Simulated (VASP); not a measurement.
K2GaF6 (a cell with a defect): single point with PBE

Crystal: K2GaF6 (a cell with a defect).

```
CELL_PARAMETERS angstrom
0.00000 4.40037 4.40037
4.40037 0.00000 4.40037
4.40037 4.40037 0.00000
ATOMIC_POSITIONS crystal
K 0.18168 0.24200 0.28529
K 0.48201 0.81541 0.85241
Ga 0.49676 0.50785 0.49644
F 0.74399 0.44779 0.17170
F 0.24030 0.78373 0.33378
F 0.26572 0.57138 0.82074
F 0.73151 0.22707 0.68344
F 0.34905 0.27340 0.55771
F 0.64574 0.75952 0.40245
```

```json
{"Program": "VASP 6.6.1", "Task": "single point", "Functional": "PBE", "Potentials or basis": "VASP PAW PBE potentials, release 64 (K_sv, Ga_d, F)", "Cutoff": "520 eV", "k mesh": "3 × 3 × 3", "Occupations": "gaussian, width 0.1 eV", "Spin": "no spin polarisation", "Dipole correction": "no", "Further INCAR settings": "ALGO = Normal; EDIFF = 1e-07; NBANDS = 46"}
```

- Pressure: 2.7 GPa
- Largest force: 0.404 eV/Å
- Band gap on the k mesh: none (metal or under the smearing width)

Forces in eV/Å, atoms in the order of the input:
```
K    0.030 -0.036 -0.017
K   -0.190  0.267  0.236
Ga   0.039 -0.042 -0.040
F   -0.095 -0.005 -0.039
F    0.014 -0.128 -0.012
F    0.152 -0.018  0.018
F    0.004  0.056 -0.089
F    0.065 -0.061 -0.145
F   -0.019 -0.034  0.087
```

Stress tensor (GPa, compression positive):
```
 2.82  0.82  0.61
 0.82  2.87 -0.79
 0.61 -0.79  2.51
```

Levels at points of the mesh, in eV from the Fermi level:
```
           k point  band 34  band 35  band 36  band 37  band 38  band 39  band 40  band 41
(0.00, 0.00, 0.00)    -0.33    -0.17    -0.08    -0.06     6.61    10.13    10.72    10.86
```

It took 3 min on 1 thread of Intel(R) Xeon(R) 6975P-C (Granite Rapids) (shared host), peak memory 0.35 GiB.

Caveat: the k mesh is coarse (spacing up to 0.41 Å⁻¹), so the values aren't converged; an odd number of electrons without spin polarisation forces a metal; a magnetic or distorted state may lie lower.
